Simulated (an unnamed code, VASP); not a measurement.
## AlCo in two plane-wave programs

One calculation is typed for both programs; each brings its own data sets. How far apart do they land? The structure shown is the end of the unnamed-code relaxation below.

Calculated with the unnamed code; plane waves, with VASP 6.6.1 beside it; LDA.

### Step 1. The structure

The structure is trigonal, space group R-3m (No. 166). The conventional cell has a = 3.990 Å, b = 3.990 Å, c = 4.816 Å, α = 90.00°, β = 90.00°, γ = 120.00°. Nearest to Al lie 8 Co at 2.41 to 2.44 Å. Nearest to Co lie 8 Al at 2.41 to 2.44 Å. Farther neighbours are not listed.

### Step 2. The unnamed code: relaxation, LDA

The unnamed code runs on its PAW soft_1 files.

This run makes the geometry at which the two programs are then compared.

File input.yaml:

```yaml
crystal:
  lattice:
    - [2.8119564215, -0.009311114, -0.009311114]
    - [-0.009311114, 2.8119564215, -0.009311114]
    - [-0.009311114, -0.009311114, 2.8119564215]
  atoms:
    - { symbol: Al, position: [0.0, 0.0, 0.0] }
    - { symbol: Co, position: [0.5, 0.5, 0.5] }
  conventional_axes: [[1, -1, 0], [0, 1, -1], [1, 1, 1]]
kpoints:
  mp_grid: { grid: [16, 16, 16] }
hamiltonian:
  xc: lda
  pseudopotentials: { kind: paw, paw: { folder: soft_1 }, xc_functional: pbe }
scf:
  occupations: { method: methfessel_paxton, width: 0.2 }
output:
  forces: true
  stress: true
  eigenvalues: true
relax:
  adjacent_minimum: "off"
  f_tol: 0.001
  max_steps: 60
  cell: { stress_tol: 0.01, fix: [a, b, gamma] }
```

On the command line:

```
$ dft run input.yaml --threads 4 --pin off --max-ram 10240MiB --backend cpu --events-out ev --progress --plain --runs-dir out
```

Numbers of over 12 decimals in the logs are rounded to 6 here.

Output:

```text
Engine: dft, x86_64-unknown-linux-gnu
Pseudopotentials: kind: paw
Pseudopotential: Al, paw, valence charge 3, recommended cutoff 420 eV (normal), soft_1/Al.paw
Pseudopotential: Co, paw, valence charge 17, recommended cutoff 420 eV (normal), soft_1/Co.paw
Functional definition: SPW92
  exchange = slater_x
  correlation = pw_c
Crystal: 2 atoms, lattice volume = 22.234 Å³
Basis set: ecut = 420 eV, 455 PW (Γ)
Bands: 14, of which v1, the nominal top of the filled ones, is band 10 counted from 1 (9 counted from 0)
Symmetry: 12 space group operations
Space group: R-3m (ITA 166), of the structure as read, at distance tolerance 2.8e-5 Å
k-points: 417 of 4096
Non-local potential: Al, projectors of the file, l = 0: 2, l = 1: 2, l = 2: 1
Non-local potential: Co, projectors of the file, l = 0: 3, l = 1: 2, l = 2: 3, l = 3: 1
PAW form: soft (Blöchl's): semilocal exchange-correlation on the pseudo side does not see the compensation charge
PAW frozen core: Al, regenerated for the run's functional, and the local potential with it (the file was generated under x = pbe(κ = 0.804, μ = 0.219515), c = pbe(β = 0.066725))
PAW frozen core: Co, regenerated for the run's functional, and the local potential with it (the file was generated under x = pbe(κ = 0.804, μ = 0.219515), c = pbe(β = 0.066725))
PAW one-centre angular grid: Al, 110 points (default); XC on 64 Gauss nodes
PAW one-centre angular grid: Co, 590 points (default); XC on 64 Gauss nodes
Initial density: superposition of atomic densities (chi_scale 0.1, normalization cell, long waves kept (reshape's long-wave potential 0.00 eV rms))
Initial wavefunctions: pseudopotential atomic-orbital guess
Functional: x = slater, c = lda
SCF iter   1: F=—  HF=-5577.251868 eV  |F-HF|=—  |Δ(HF+E_count)|=         —  Δρ=7.32e-2  dr2=1.06e0  ethr=3.10e-3  ⟨swp⟩=4.0  Hψ=26588  notcnv=0
preconditioner: auto → none  [metal: Δε(μ)=0.009 eV  Ē_g=8.787 eV  σ=0.200 eV  W_gap=0.04  n_scr=6 (ndim 8)  ℏωp=27.3 eV  f_vac=0.000  D(μ)=0.92/eV (n_scr^D=6)  sad-step TF]
SCF iter   2: F=—  HF=-5577.214071 eV  |F-HF|=—  |Δ(HF+E_count)|=   3.78e-2  S|Δr|=    0.00e0  Δρ=8.01e-2  dr2=1.27e0  ethr=3.10e-3  ⟨swp⟩=1.0  Hψ=9175  notcnv=0
SCF iter   3: F=—  HF=-5577.002653 eV  |F-HF|=—  |Δ(HF+E_count)|=   2.11e-1  S|Δr|=    0.00e0  Δρ=1.35e-2  dr2=3.49e-2  ethr=3.10e-3  ⟨swp⟩=2.6  Hψ=9293  notcnv=0
SCF iter   4: F=—  HF=-5576.995803 eV  |F-HF|=—  |Δ(HF+E_count)|=   6.85e-3  S|Δr|=    0.00e0  Δρ=5.77e-3  dr2=5.96e-3  ethr=1.74e-4  ⟨swp⟩=1.0  Hψ=8904  notcnv=0  defer=8
SCF iter   5: F=—  HF=-5576.994275 eV  |F-HF|=—  |Δ(HF+E_count)|=   1.53e-3  S|Δr|=    0.00e0  Δρ=9.93e-4  dr2=2.01e-4  ethr=2.98e-5  ⟨swp⟩=1.2  Hψ=5944  notcnv=0  defer=8
SCF iter   6: F=—  HF=-5576.994212 eV  |F-HF|=—  |Δ(HF+E_count)|=   6.31e-5  S|Δr|=    0.00e0  Δρ=1.06e-4  dr2=1.83e-6  ethr=1.01e-6  ⟨swp⟩=2.2  Hψ=7237  notcnv=0  defer=8
SCF iter   7: F=—  HF=-5576.994208 eV  |F-HF|=—  |Δ(HF+E_count)|=   3.15e-6  S|Δr|=    0.00e0  Δρ=7.99e-6  dr2=8.37e-9  ethr=5.00e-10  ⟨swp⟩=3.9  Hψ=27717  notcnv=0
SCF iter   8: F=-5576.994208 eV  HF=-5576.994208 eV  |F-HF|=7.37e-11  |Δ(HF+E_count)|=   6.11e-9  S|Δr|=    0.00e0  Δρ=6.27e-7  dr2=1.01e-10  ethr=4.19e-11  ⟨swp⟩=1.2  Hψ=17759  notcnv=0
SCF 1 converged in 8 iterations: F = -5576.994208 eV  dr2 = 1.01e-10
  greatest PAW one-centre occupation: 1.001 electrons in one spin orbital (limit 2), on the Co atom at site 1 (counted from 0), in its partial waves of l = 1
relax step   1: F+E_penalty+E_count = -5576.99420840 eV  Δ(F+E_penalty+E_count) = +0.000e0 eV  max|allowed force component| = 1.920e-29 eV/Å  Δτ_max = 0.0000 Å  P = -3.935 GPa  Ω = 22.234 Å³  fix = [a, b, gamma]  reactions: a -4.933, b -4.933 GPa  (8 SCF iters, dr2 threshold 1.00e-7 eV, accepted)
[...]
relax step   2: F+E_penalty+E_count = -5576.99469168 eV  Δ(F+E_penalty+E_count) = -4.833e-4 eV  max|allowed force component| = 4.996e-29 eV/Å  Δτ_max = 0.0000 Å  P = -3.493 GPa  Ω = 22.184 Å³  energy of the carried Pulay correction = +2.096e-5 eV  fix = [a, b, gamma]  reactions: a -4.731, b -4.731 GPa  (3 SCF iters, dr2 threshold 2.00e-7 eV, accepted)
[...]
relax step   3: F+E_penalty+E_count = -5576.99488567 eV  Δ(F+E_penalty+E_count) = -1.940e-4 eV  max|allowed force component| = 1.604e-29 eV/Å  Δτ_max = 0.0000 Å  P = -2.996 GPa  Ω = 22.128 Å³  energy of the carried Pulay correction = +4.408e-5 eV  fix = [a, b, gamma]  reactions: a -4.507, b -4.507 GPa  (3 SCF iters, dr2 threshold 2.00e-7 eV, accepted)
[...]
relax step   4: F+E_penalty+E_count = -5576.99488528 eV  Δ(F+E_penalty+E_count) = +3.911e-7 eV  max|allowed force component| = 1.269e-29 eV/Å  Δτ_max = 0.0000 Å  P = -3.007 GPa  Ω = 22.130 Å³  energy of the carried Pulay correction = +4.355e-5 eV  fix = [a, b, gamma]  reactions: a -4.511, b -4.511 GPa  (3 SCF iters, dr2 threshold 1.43e-9 eV, accepted)
[...]
relax step   5: F+E_penalty+E_count = -5576.99484328 eV  Δ(F+E_penalty+E_count) = +4.200e-5 eV  max|allowed force component| = 6.475e-30 eV/Å  Δτ_max = 0.0000 Å  P = -3.009 GPa  Ω = 22.130 Å³  fix = [a, b, gamma]  reactions: a -4.512, b -4.512 GPa  stress off target by 3.14e-3 GPa on what of the cell is left free  SCF on the basis re-selected at this cell (its energy is not comparable with the rows above)  (5 SCF iters)
basis re-selected at this cell: Δ(F+E_penalty+E_count) = +4.200e-5 eV, ΔP = -0.002 GPa vs the last step (what re-selecting the basis moved, of the pressure what is left beyond the Pulay correction that the steps carried, after the strain that the cell walked since its last selection, with what the two solves' SCF thresholds leave and, on support functions, any second-order correction that the steps lacked; it is no m [...]
SCF converged after 5 iterations
Stability not checked: this state was not tested for a lower state beside it, because cold or Methfessel-Paxton smearing, or corrected tetrahedra, fill the levels in a way that the test cannot read (fill_not_monotonic; see scf.lower_state_search)
Free energy (F): -5576.994843 eV
Harris-Foulkes:  -5576.994843 eV  (|F-HF|=0.00e0)
Internal energy: -5576.996602 eV  (E = F + TS)
E sigma→0 (E₀):  -5576.995283 eV
Entropy (-TS):   0.001758 eV (0.879 meV/atom)
Fermi energy:    14.930911 eV
--- Per-component energies (eV) ---
  E_band       = -273.212470
  E_kinetic    = 324.184452
  E_local      = -3442.298620  (includes V_loc(G=0)·N_el)
  E_nonlocal   = 453.573793
  E_hartree    = 1556.171233
  E_xc         = -132.185146
  E_vxc        = -151.938603  (∫ρ·V_xc dr)
  E_paw        = -1958.864262  (= ΣΔE_a)
  E_vpaw       = -569.075890  (= ΣTr[D̂ρ^β])
  E_aug_tail   = -0.000029  (compensation charges beyond the density's cutoff)
  E_ewald      = -2378.051991
  E_core_change = 0.473968  (= ΣΔE_core)
  E_smearing   = 0.001758  (= −TS)
  E_closure    = -0.000000  (closes the sum)
  Σ components = -5576.994843   (vs F -5576.994843, Δ=0.00e0)
--- Forces (eV/Å), atoms counted from 1 ---
  atom   1  Al     0.00000000     0.00000000    -0.00000000
  atom   2  Co     0.00000000     0.00000000     0.00000000
  max |Σ_I F_I| component: 1.23e-29 eV/Å
--- Stress (GPa, compression-positive) ---
       -3.009130       1.502994       1.502994
        1.502994      -3.009130       1.502994
        1.502994       1.502994      -3.009130
  P = ⅓ Tr σ = -3.0091 GPa (-30.091 kbar)
--- Band table (eV; the first three rows and the last of 417) ---
  k-point 0: bands = [... 6 lower, 11.7137, 14.0309, 14.0773, 14.0773, 21.0183, 21.1025, 21.1025, 23.8865]
  k-point 1: bands = [... 6 lower, 11.7355, 13.9958, 14.0343, 14.0732, 20.3197, 21.1557, 21.2088, 23.8724]
  k-point 2: bands = [... 6 lower, 11.7983, 13.8801, 13.9163, 14.0821, 18.9733, 21.4669, 21.5172, 23.8309]
  k-point 416: bands = [... 6 lower, 10.8216, 14.6786, 14.6786, 17.2365, 17.2365, 17.4441, 19.3687, 20.5221]
--- Relaxed structure (4 steps of the walk, 4 accepted, 1 SCFs on fresh bases) ---
  F+E_penalty+E_count = -5576.99484328 eV   max|allowed force component| = 6.475e-30 eV/Å   (the final SCF, on the basis selected at the relaxed cell)
  cell:  # Å, volume = 22.1298 Å³
    - [2.807604, -0.013663, -0.013663]
    - [-0.013663, 2.807604, -0.013663]
    - [-0.013663, -0.013663, 2.807604]
  atoms:
    - { symbol: Al, position: [0, 0, 0] }
    - { symbol: Co, position: [0.5, 0.5, 0.5] }
```

It took 45 s on 4 threads of AMD EPYC (Zen 3), shared host; peak memory 0.47 GiB.

Reading the cycles: dr2 is the Hartree energy of the density residual (eV), the measure of convergence; HF is the Harris–Foulkes estimate of the energy, which meets the free energy F at convergence.

### Step 3. VASP: single point, LDA, pair 1

The same cell, functional (in two slightly different forms), mesh and smearing now go to VASP, with its own data sets.

Lines of VASP's logs that name or quote its potential files are left out.

File INCAR:

```
SYSTEM = AlCo
PREC = Accurate
ENCUT = 600
EDIFF = 1E-06
NELM = 120
ISMEAR = 1
SIGMA = 0.2
LREAL = .FALSE.
ALGO = Normal
GGA = CA
NBANDS = 12
LASPH = .TRUE.
LORBIT = 11
LWAVE = .FALSE.
LCHARG = .FALSE.
ISIF = 2
GGA_COMPAT = .FALSE.
KPAR = 2
```

File POSCAR:

```
AlCo
1.0
    2.8076041871     -0.0136633484     -0.0136633484
   -0.0136633484      2.8076041871     -0.0136633484
   -0.0136633484     -0.0136633484      2.8076041871
Al Co
1 1
Direct
    0.0000000000      0.0000000000      0.0000000000
    0.5000000000      0.5000000000      0.5000000000
```

File KPOINTS:

```
Automatic mesh
0
Gamma
16 16 16
0 0 0
```

Potentials, in the order of the species: Al and Co (LDA family, release 64).

On the command line:

```
$ mpirun -np 2 vasp_std
```

Output:

```text
[banner, memory and clock lines left out]
running    2 mpi-ranks, on    1 nodes
 distrk:  each k-point on    1 cores,    2 groups
 distr:  one band on    1 cores,    1 groups

 POSCAR found type information on POSCAR AlCo
 POSCAR found :  2 types and       2 ions
 LDA part: xc-table for (Slater(with rela. corr.)+CA(PZ))
 , standard interpolation
 POSCAR, INCAR and KPOINTS ok, starting setup
 FFT: planning ... GRIDC
 FFT: planning ... GRID_SOFT
 FFT: planning ... GRID
 WAVECAR not read
 entering main loop
       N       E                     dE             d eps       ncg     rms          rms(c)
DAV:   1     0.398828927984E+02    0.39883E+02   -0.59150E+03 10168   0.120E+03
DAV:   2    -0.135263788754E+02   -0.53409E+02   -0.49268E+02 10252   0.195E+02
DAV:   3    -0.153324791308E+02   -0.18061E+01   -0.17875E+01 12044   0.425E+01
DAV:   4    -0.153590470730E+02   -0.26568E-01   -0.26558E-01 11144   0.453E+00
DAV:   5    -0.153598441370E+02   -0.79706E-03   -0.79704E-03 12312   0.883E-01    0.127E+01
DAV:   6    -0.177166822104E+02   -0.23568E+01   -0.56946E+01 11208   0.105E+02    0.167E+01
DAV:   7    -0.137580224330E+02    0.39587E+01   -0.26933E+01 11236   0.677E+01    0.198E+00
DAV:   8    -0.137175255238E+02    0.40497E-01   -0.19167E-01 10936   0.357E+00    0.113E+00
DAV:   9    -0.137033304147E+02    0.14195E-01   -0.20084E-02 13596   0.180E+00    0.305E-01
DAV:  10    -0.137028007318E+02    0.52968E-03   -0.42367E-04 11480   0.168E-01    0.136E-01
DAV:  11    -0.137027864043E+02    0.14328E-04   -0.13259E-05 12572   0.308E-02    0.863E-03
DAV:  12    -0.137027852895E+02    0.11148E-05   -0.93962E-07  8208   0.804E-03    0.619E-03
DAV:  13    -0.137027852427E+02    0.46789E-07   -0.24567E-07  5896   0.507E-03
   1 F= -.13702785E+02 E0= -.13703355E+02  d E =0.171021E-02
```

Hardware: 2 MPI ranks of Intel Xeon 6975P-C (Granite Rapids), shared host.

From OUTCAR (step 3):

```text
ion  position               nearest neighbor table
   1  0.000  0.000  0.000-   2 2.41   2 2.41   2 2.44   2 2.44   2 2.44   2 2.44   2 2.44   2 2.44

  LATTYP: Found a trigonal (rhomboedric) cell.
 ALAT       =     2.8076706797
 COS(alpha) =    -0.0097089584

 Subroutine GETGRP returns: Found 12 space group operations
 (whereof 12 operations were pure point group operations)

The static configuration has the point symmetry D_3d.

 Found    417 irreducible k-points:

   k-points           NKPTS =    417   k-points in BZ     NKDIM =    417   number of bands    NBANDS=     12

   dimension x,y,z NGX =    24 NGY =   24 NGZ =   24
   dimension x,y,z NGXF=    48 NGYF=   48 NGZF=   48

   ENCUT  =  600.0 eV  44.10 Ry    6.64 a.u.   5.61  5.61  5.61*2*pi/ulx,y,z

   NELECT =      12.0000    total number of electrons

 k-points in reciprocal lattice and weights: Automatic mesh
   0.00000000  0.00000000  0.00000000       0.000
   0.06250000  0.00000000  0.00000000       0.001
   0.12500000  0.00000000  0.00000000       0.001
   0.18750000  0.00000000  0.00000000       0.001
   0.25000000  0.00000000  0.00000000       0.001
   0.31250000  0.00000000  0.00000000       0.001
   0.37500000  0.00000000  0.00000000       0.001
   0.43750000  0.00000000  0.00000000       0.001
   0.50000000  0.00000000  0.00000000       0.001
[...]
-0.43750000  0.50000000  0.43750000       0.001
   0.50000000  0.50000000  0.50000000       0.000

 average (electrostatic) potential at core
       1 -66.8660       2 -77.1491

 E-fermi :  10.9209

 k-point     1 :       0.0000    0.0000    0.0000
  band No.  band energies     occupation
    ...
      2       7.7182      2.00000
      3       7.7182      2.00000
      4      10.0178      2.00000
      5      10.0643      2.00000
      6      10.0643      2.00000
      7      17.0292      0.00000
      8      17.1132      0.00000
      9      17.1132      0.00000
     10      19.9237      0.00000
     11      19.9237      0.00000
    ...

 k-point     2 :       0.0625    0.0000    0.0000
  band No.  band energies     occupation
    ...
      2       7.7137      2.00000
      3       7.7398      2.00000
      4       9.9831      2.00000
      5      10.0216      2.00000
      6      10.0601      2.00000
      7      16.3295      0.00000
      8      17.1666      0.00000
      9      17.2196      0.00000
     10      19.9102      0.00000
     11      20.6266      0.00000
    ...

 k-point     3 :       0.1250    0.0000    0.0000
  band No.  band energies     occupation
    ...
      2       7.6844      2.00000
      3       7.8023      2.00000
      4       9.8683      2.00000
      5       9.9045      2.00000
      6      10.0688      2.00000
      7      14.9801      0.00000
      8      17.4784      0.00000
      9      17.5286      0.00000
     10      19.8705      0.00000
     11      21.8053      0.00000
    ...

  Total       -0.3703161     -0.3703161     -0.3703161      0.2080182      0.2080182      0.2080182
  in kB      -26.8106000    -26.8106000    -26.8106000     15.0603580     15.0603580     15.0603580
  external PRESSURE =     -26.8106000 kB  Pullay stress =       0.0000000 kB

  energy-cutoff  :      600.00
  volume of cell :       22.13
      direct lattice vectors                 reciprocal lattice vectors
     2.807604187 -0.013663348 -0.013663348     0.356192516  0.001741906  0.001741906
    -0.013663348  2.807604187 -0.013663348     0.001741906  0.356192516  0.001741906
    -0.013663348 -0.013663348  2.807604187     0.001741906  0.001741906  0.356192516

 POSITION                                       TOTAL-FORCE (eV/Angst)
 -----------------------------------------------------------------------------------
      0.00000      0.00000      0.00000         0.000000      0.000000      0.000000
      1.39014      1.39014      1.39014        -0.000000     -0.000000      0.000000
 -----------------------------------------------------------------------------------
    total drift:                                0.000000     -0.000000     -0.000000

  FREE ENERGIE OF THE ION-ELECTRON SYSTEM (eV)
  ---------------------------------------------------
  free  energy   TOTEN  =       -13.7027852427 eV

  energy  without entropy=      -13.7044954487  energy(sigma->0) =      -13.70335531

 total charge
# of ion       s       p       d       tot
------------------------------------------
    1        0.405   0.454   0.000   0.859
    2        0.454   0.541   7.568   8.563
--------------------------------------------------
tot          0.859   0.995   7.568   9.422

[... 3 further parts left out ...]
```

This run has no spin polarisation, so a moment on Co, if there is one, isn't seen.

### Step 4. Differences

Known differences besides the potentials themselves: the two LDA forms differ slightly; the data sets hold 20 valence electrons in the unnamed code (on its PAW soft_1 files) and 12 in VASP; the cutoff is 420 eV in the unnamed code and 600 eV in VASP; VASP's log shows a relativistic correction to its local exchange, the unnamed code's none; the unnamed code's pressure holds a Pulay correction, VASP's none. Total energies have different zeros and are not compared.

The two programs side by side:

| quantity | unnamed code | VASP | difference |
| --- | --- | --- | --- |
| pressure (GPa) | -3.01 | -2.68 | -0.33 |

### Step 5. The unnamed code: relaxation, LDA

This run makes the geometry at which the two programs are then compared. The cell compared in this pair holds 22.47 Å³, against 22.13 Å³ for the pair before.

The structure compared here is the end of the unnamed-code relaxation.

input.yaml: that of step 2 with these lines changed.

```diff
@@ -2,5 +2,5 @@
   lattice:
-    - [2.8119564215, -0.009311114, -0.009311114]
-    - [-0.009311114, 2.8119564215, -0.009311114]
-    - [-0.009311114, -0.009311114, 2.8119564215]
+    - [2.826226415, -0.0229744624, -0.0229744624]
+    - [-0.0229744624, 2.826226415, -0.0229744624]
+    - [-0.0229744624, -0.0229744624, 2.826226415]
   atoms:
```

On the command line:

```
$ dft run input.yaml --threads 4 --pin off --max-ram 10240MiB --backend cpu --events-out ev --progress --plain --runs-dir out
```

Output:

```text
[...]
Crystal: 2 atoms, lattice volume = 22.570 Å³
Basis set: ecut = 420 eV, 455 PW (Γ)
Bands: 14, of which v1, the nominal top of the filled ones, is band 10 counted from 1 (9 counted from 0)
Symmetry: 12 space group operations
[...]
k-points: 417 of 4096
[...]
k-point 416: bands = [... 6 lower, 10.6497, 14.4051, 14.4051, 16.8943, 16.8943, 17.2577, 19.0031, 20.1088]
--- Relaxed structure (4 steps of the walk, 4 accepted, 1 SCFs on fresh bases) ---
[...]
cell:  # Å, volume = 22.4750 Å³
    - [2.822318, -0.026882, -0.026882]
    - [-0.026882, 2.822318, -0.026882]
    - [-0.026882, -0.026882, 2.822318]
  atoms:
    - { symbol: Al, position: [0, 0, 0] }
    - { symbol: Co, position: [0.500000, 0.500000, 0.500000] }
[key lines of the parts left out:]
SCF converged after 4 iterations
Free energy (F): -5576.976673 eV
Fermi energy:    14.652185 eV
P = ⅓ Tr σ = -5.7881 GPa (-57.881 kbar)
```

Wall time 27 s (4 threads of AMD EPYC (Zen 3), shared host); peak memory 0.46 GiB.

[end of part 1 of 2]

[Lines on the potential files, build, host, timing and source positions are cut from VASP's logs without a mark.]

[Logs are printed without paths, hosts, clocks, repeated set-up lines and the standing remarks that a program may print on its own settings, such as how far it seeks lower states.]

[Hosts, paths, dates, database ids (printed as entryN), source tags and the programs' standing remarks are cut or masked in the printed files.]

[VASP runs that did not converge can be left out without a line of their own.]
